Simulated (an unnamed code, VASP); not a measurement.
**Cross-check of InTe between VASP and the unnamed code**

Wanted: the spread between two codes on one cell, functional and k mesh. Of the first pair: The structure shown is the start of the unnamed-code relaxation below; VASP solves that cell, so the two are compared at the walk's first step.

Program: the unnamed code. Level of theory: plane waves, with VASP 6.6.1 beside it; revPBE. Results are calculated unless marked as measured.

## (1) The structure

The cell holds 4 atoms: 2 Te and 2 In. Its edges and angles: a = 4.298 Å, b = 4.298 Å, c = 35.071 Å, α = 90.0°, β = 90.0°, γ = 120.0°. Vacuum lies along c. The height across the vacuum is the one that the program set for its solve, not the one typed.

## (2) the unnamed code: relaxation, revPBE

The unnamed code runs on its default PAW (the set named soft_2) files.

The two programs are compared at the cell with which this relaxation starts, whose forces are those of its first step.

Contents of input.yaml:

```yaml
crystal:
  lattice:
    - [4.2975840272, 2.9e-09, 0.0]
    - [-2.1487920161, 3.721816941, 0.0]
    - [0.0, 0.0, 21.30730456]
  atoms:
    - { symbol: Te, position: [0.3333333333, 0.6666666667, 0.63224258] }
    - { symbol: Te, position: [0.3333333333, 0.6666666667, 0.36775742] }
    - { symbol: In, position: [0.0, 0.0, 0.56962125] }
    - { symbol: In, position: [0.0, 0.0, 0.43037875] }
  periodic: [true, true, false]
kpoints:
  mp_grid: { grid: [6, 6, 1] }
scf:
  occupations: { method: fermi_dirac, width: 0.05 }
hamiltonian:
  xc: revpbe
output:
  forces: true
  stress: true
relax:
  f_tol: 0.02
  max_steps: 50
  cell: {}
```

Run with:

```bash
$ dft run input.yaml --threads 1 --pin off --max-ram 4096MiB --backend cpu --events-out ev --progress --plain --runs-dir out
```

Numbers of over 12 decimals in the logs are rounded to 6 here.

The program printed:

```text
Warning: crystal.periodic: the lattice vector that does not repeat stood 0.000° off the slab's normal, 21.307 Å along it as the deck builds it. The run solves the slab on a vector along the normal, 35.071 Å long, with every atom where it was (on the deck's vector they left 15.67 Å outside them, and the widest stretch free of ions among them is 2.97 Å). A fractional position that the run reports is one of the run's ce [...]
crystal.periodic: the lattice vector that does not repeat stood 0.000° off the slab's normal, 21.307 Å along it as the deck builds it. The run solves the slab on a vector along the normal, 35.071 Å long, with every atom where it was (on the deck's vector they left 15.67 Å outside them, and the widest stretch free of ions among them is 2.97 Å). A fractional position that the run reports is one of the run's cell, which [...]
Engine: dft, aarch64-unknown-linux-gnu
Pseudopotentials: kind: paw
Pseudopotential: Te, paw, valence charge 16, recommended cutoff 420 eV (normal), Te.paw
Pseudopotential: In, paw, valence charge 13, recommended cutoff 420 eV (normal), In.paw
Functional definition: revPBE
  parameter kappa = 1.245
  parameter beta = 0.066725
  exchange = pbe_x(kappa = kappa, mu = beta*pi^2/3)
  correlation = pbe_c(beta = beta)
Crystal: 4 atoms, lattice volume = 560.953 Å³
Basis set: ecut = 420 eV, 10911 PW (Γ), exchange–correlation on 60×60×480 points (8 copies of the dense FFT grid, shifted against one another)
Bands: 35, of which v1, the nominal top of the filled ones, is band 29 counted from 1 (28 counted from 0)
Symmetry: 12 space group operations
Space group: P-6m2 (ITA 187), of the structure as read, at distance tolerance 8.2e-5 Å
k-points: 7 of 36 (time reversal used)
Non-local potential: Te, projectors of the file, l = 0: 2, l = 1: 2, l = 2: 2, l = 3: 2
Non-local potential: In, projectors of the file, l = 0: 2, l = 1: 2, l = 2: 2, l = 3: 2
PAW form: soft (Blöchl's): semilocal exchange-correlation on the pseudo side does not see the compensation charge
PAW frozen core: Te, regenerated for the run's functional, and the local potential with it (the file was generated under x = pbe(κ = 0.804, μ = 0.219515), c = pbe(β = 0.066725))
PAW frozen core: In, regenerated for the run's functional, and the local potential with it (the file was generated under x = pbe(κ = 0.804, μ = 0.219515), c = pbe(β = 0.066725))
PAW one-centre angular grid: Te, 590 points (default); XC on 64 Gauss nodes
PAW one-centre angular grid: In, 590 points (default); XC on 64 Gauss nodes
Initial density: superposition of atomic densities (neutral atoms: chi_scale 0, normalization atom), corrected by the library's trained network
Initial wavefunctions: pseudopotential atomic-orbital guess
[...]
SCF iter   8: F=—  HF=-25181.780181 eV  |F-HF|=—  |Δ(HF+E_count)|=   6.63e-8  Δρ=8.31e-7  dr2=4.00e-9  ethr=1.37e-10  ⟨swp⟩=2.9  Hψ=453  notcnv=0  defer=1
SCF iter   9: F=—  HF=-25181.780181 eV  |F-HF|=—  |Δ(HF+E_count)|=   9.59e-9  Δρ=2.57e-7  dr2=3.98e-10  ethr=6.89e-12  ⟨swp⟩=2.9  Hψ=504  notcnv=0  defer=1
SCF iter  10: F=—  HF=-25181.780181 eV  |F-HF|=—  |Δ(HF+E_count)|=  8.88e-10  Δρ=6.66e-8  dr2=3.62e-11  ethr=1.00e-12  ⟨swp⟩=2.7  Hψ=475  notcnv=0  defer=1
SCF iter  11: F=-25181.780181 eV  HF=-25181.780181 eV  |F-HF|=2.91e-11  |Δ(HF+E_count)|=  2.91e-11  Δρ=2.78e-8  dr2=4.46e-12  ethr=1.00e-12  ⟨swp⟩=8.9  Hψ=1373  notcnv=0
SCF 3 converged in 11 iterations: F = -25181.780181 eV  dr2 = 4.46e-12
  greatest PAW one-centre occupation: 0.997 electrons in one spin orbital (limit 2), on the Te atom at site 1 (counted from 0), in its partial waves of l = 2
relax step   3: F+E_penalty+E_count = -25181.78018136 eV  Δ(F+E_penalty+E_count) = -1.519e-1 eV  max|allowed force component| = 6.316e-2 eV/Å  Δτ_max = 0.0467 Å  P = +0.518 N/m  Ω = 585.315 Å³  energy of the carried Pulay correction = -1.211e-3 eV  fix = [c, alpha, beta]  reactions: c +0.000 N/m  (11 SCF iters, accepted)
[...]
relax step   4: F+E_penalty+E_count = -25181.78798037 eV  Δ(F+E_penalty+E_count) = -7.799e-3 eV  max|allowed force component| = 4.903e-2 eV/Å  Δτ_max = 0.0408 Å  P = +0.151 N/m  Ω = 594.966 Å³  energy of the carried Pulay correction = -1.668e-3 eV  fix = [c, alpha, beta]  reactions: c +0.000 N/m  (6 SCF iters, dr2 threshold 2.74e-7 eV, accepted)
[...]
relax step   5: F+E_penalty+E_count = -25181.78869884 eV  Δ(F+E_penalty+E_count) = -7.185e-4 eV  max|allowed force component| = 3.647e-3 eV/Å  Δτ_max = 0.0048 Å  P = +0.021 N/m  Ω = 598.836 Å³  energy of the carried Pulay correction = -1.848e-3 eV  fix = [c, alpha, beta]  reactions: c +0.000 N/m  (5 SCF iters, dr2 threshold 1.50e-7 eV, accepted)
[...]
relax step   6: F+E_penalty+E_count = -25181.79040729 eV  Δ(F+E_penalty+E_count) = -1.708e-3 eV  max|allowed force component| = 3.764e-3 eV/Å  Δτ_max = 0.0000 Å  P = +0.015 N/m  Ω = 598.836 Å³  fix = [c, alpha, beta]  reactions: c +0.000 N/m  stress off target by 1.51e-2 N/m on what of the cell is left free  SCF on the basis re-selected at this cell (its energy is not comparable with the rows above)  (8 SCF iters)
basis re-selected at this cell: Δ(F+E_penalty+E_count) = -1.708e-3 eV, ΔP = -0.006 N/m vs the last step (what re-selecting the basis moved, of the pressure what is left beyond the Pulay correction that the steps carried, after the strain that the cell walked since its last selection, with what the two solves' SCF thresholds leave and, on support functions, any second-order correction that the steps lacked; it is no m [...]
SCF converged after 8 iterations
Free energy (F): -25181.790407 eV
Harris-Foulkes:  -25181.790407 eV  (|F-HF|=1.05e-8)
Internal energy: -25181.790407 eV  (E = F + TS)
E sigma→0 (E₀):  -25181.790407 eV
Entropy (-TS):   -0.000001 eV (-0.000 meV/atom)
Fermi energy:    -4.674355 eV
--- Per-component energies (eV) ---
  E_band       = -1381.586789
  E_kinetic    = 842.489042
  E_local      = -114034.455650  (includes V_loc(G=0)·N_el)
  E_nonlocal   = 111.771943
  E_hartree    = 56733.524880
  E_xc         = -678.126268
  E_vxc        = -402.964149  (∫ρ·V_xc dr)
  E_paw        = -17658.524183  (= ΣΔE_a)
  E_vpaw       = -1365.476992  (= ΣTr[D̂ρ^β])
  E_aug_tail   = -0.000317  (compensation charges beyond the density's cutoff)
  E_ewald      = 49501.489144
  E_core_change = 0.041002  (= ΣΔE_core)
  E_smearing   = -0.000001  (= −TS)
  E_closure    = 0.000000  (closes the sum)
  Σ components = -25181.790407   (vs F -25181.790407, Δ=0.00e0)
--- Forces (eV/Å), atoms counted from 1 ---
  atom   1  Te    -0.00000000    -0.00000000    -0.00165049
  atom   2  Te    -0.00000000    -0.00000000     0.00165049
  atom   3  In     0.00000000     0.00000000     0.00376359
  atom   4  In     0.00000000     0.00000000    -0.00376359
  max |Σ_I F_I| component: 3.35e-17 eV/Å
--- 2D stress c σ (N/m, compression-positive) ---
        0.015094      -0.000000      -0.000000
       -0.000000       0.015094      -0.000000
       -0.000000      -0.000000       0.000000
  P = ½ c Tr σ = 0.0151 N/m
--- Relaxed structure (5 steps of the walk, 4 accepted, 1 SCFs on fresh bases) ---
  F+E_penalty+E_count = -25181.79040729 eV   max|allowed force component| = 3.764e-3 eV/Å   (the final SCF, on the basis selected at the relaxed cell)
  cell:  # Å, volume = 598.8365 Å³
    - [4.440329, 2.989479829642514e-9, 0]
    - [-2.220165, 3.845438, 0]
    - [0, 0, 35.070932]
  atoms:
    - { symbol: Te, position: [0.333333, 0.666667, 0.383648] }
    - { symbol: Te, position: [0.333333, 0.666667, 0.223901] }
    - { symbol: In, position: [-1.6439810432168793e-17, 1.8503717076202506e-17, 0.344423] }
    - { symbol: In, position: [-1.5941694448423367e-17, 1.8503717075815265e-17, 0.263125] }
```

It took 58 s on 1 thread of Arm Neoverse V2, shared host; peak memory 0.62 GiB.

The column dr2 measures how far the density is from self-consistency, as an energy; F and HF (Harris–Foulkes) agree once it is small.

## (3) VASP: single point, revPBE, start cell, pair 1

The same cell, functional, mesh and smearing now go to VASP, with its own data sets.

Lines of VASP's logs that name or quote its potential files are left out.

Contents of INCAR:

```
SYSTEM = InTe
PREC = Accurate
ENCUT = 400
EDIFF = 1E-06
NELM = 120
ISMEAR = -1
SIGMA = 0.05
LREAL = .FALSE.
ALGO = Normal
GGA = RE
NBANDS = 25
LORBIT = 11
LWAVE = .FALSE.
LCHARG = .FALSE.
ISIF = 2
LDIPOL = .TRUE.
IDIPOL = 3
DIPOL = 0.5 0.5 0.304
LVHAR = .TRUE.
LASPH = .TRUE.
GGA_COMPAT = .FALSE.
EFERMI = MIDGAP
NELMDL = -8
```

Contents of POSCAR:

```
InTe
1.0
    4.2975840000      0.0000000000      0.0000000000
   -2.1487920000      3.7218170000      0.0000000000
    0.0000000000      0.0000000000     35.0709320000
Te In
2 2
Direct
    0.3333332886      0.6666665771      0.3841182493
    0.3333332886      0.6666665771      0.2234305892
    0.9999999553      0.9999999104      0.3460727249
    0.9999999553      0.9999999104      0.2614761136
```

Contents of KPOINTS:

```
Automatic mesh
0
Gamma
6 6 1
0 0 0
```

PAW data sets: Te and In_d (PBE family, release 64).

Run with:

```bash
$ mpirun -np 1 vasp_std
```

The program printed:

```text
[banner, memory and clock lines left out]
running    1 mpi-ranks, on    1 nodes
 distrk:  each k-point on    1 cores,    1 groups
 distr:  one band on    1 cores,    1 groups

 POSCAR found type information on POSCAR TeIn
 POSCAR found :  2 types and       4 ions
|                                                                             |
|               ----> ADVICE to this user running VASP <----                  |
|                                                                             |
|     You enforced a specific xc type in the INCAR file but a different       |
|     [... a line on the potential file left out ...]
|     I HOPE YOU KNOW WHAT YOU ARE DOING!                                     |
|                                                                             |

 LDA part: xc-table for (Slater+PW92), standard interpolation
 POSCAR, INCAR and KPOINTS ok, starting setup
 FFT: planning ... GRIDC
 FFT: planning ... GRID_SOFT
 FFT: planning ... GRID
 WAVECAR not read
 entering main loop
       N       E                     dE             d eps       ncg     rms          rms(c)
DAV:   1     0.243679342199E+03    0.24368E+03   -0.12827E+04   454   0.913E+02
DAV:   2     0.970416802462E+01   -0.23398E+03   -0.23053E+03   432   0.261E+02
DAV:   3    -0.109911206675E+02   -0.20695E+02   -0.20632E+02   444   0.102E+02
DAV:   4    -0.117269003190E+02   -0.73578E+00   -0.73550E+00   498   0.226E+01
DAV:   5    -0.117437436294E+02   -0.16843E-01   -0.16843E-01   532   0.302E+00
DAV:   6    -0.117443010254E+02   -0.55740E-03   -0.55739E-03   572   0.434E-01
DAV:   7    -0.117443212567E+02   -0.20231E-04   -0.20231E-04   532   0.811E-02
DAV:   8    -0.117443222317E+02   -0.97498E-06   -0.97491E-06   500   0.162E-02    0.769E+00
DAV:   9    -0.115925180653E+02    0.15180E+00   -0.35799E-01   455   0.743E+00    0.502E+00
DAV:  10    -0.115960667891E+02   -0.35487E-02   -0.34204E-01   538   0.421E+00    0.114E+00
DAV:  11    -0.115891141417E+02    0.69526E-02   -0.28255E-02   483   0.187E+00    0.793E-01
DAV:  12    -0.115894993651E+02   -0.38522E-03   -0.56638E-03   483   0.476E-01    0.264E-01
DAV:  13    -0.115898074954E+02   -0.30813E-03   -0.81258E-04   481   0.167E-01    0.581E-02
DAV:  14    -0.115898780577E+02   -0.70562E-04   -0.24487E-04   425   0.745E-02    0.475E-02
[...]
DAV:  18    -0.115898630482E+02   -0.16266E-04   -0.12740E-06   326   0.902E-03    0.692E-03
DAV:  19    -0.115898982702E+02   -0.35222E-04   -0.12528E-06   324   0.576E-03    0.228E-03
DAV:  20    -0.115899232358E+02   -0.24966E-04   -0.15925E-06   341   0.327E-03    0.286E-03
DAV:  21    -0.115899324664E+02   -0.92306E-05   -0.12348E-07   329   0.209E-03    0.555E-04
DAV:  22    -0.115899383598E+02   -0.58933E-05   -0.19198E-07   294   0.144E-03    0.362E-04
DAV:  23    -0.115899411634E+02   -0.28037E-05   -0.23522E-08   289   0.780E-04    0.208E-04
DAV:  24    -0.115899436545E+02   -0.24911E-05   -0.77442E-08   292   0.111E-03    0.540E-04
DAV:  25    -0.115899441500E+02   -0.49553E-06   -0.74033E-09   274   0.561E-04
   1 F= -.11589944E+02 E0= -.11589944E+02  d E =-.169953E-06
```

Hardware: 1 MPI rank of AMD EPYC 7R13 (Zen 3), shared host.

(Part 1 of 2 ends here.)

[Lines on the potential files, build, host, timing and source positions are cut from VASP's logs without a mark.]

[Logs are printed without paths, hosts, clocks, repeated set-up lines and the standing remarks that a program may print on its own settings, such as how far it seeks lower states.]

[Hosts, paths, dates, database ids (printed as entryN), source tags and the programs' standing remarks are cut or masked in the printed files.]

[VASP runs that did not converge can be left out without a line of their own.]
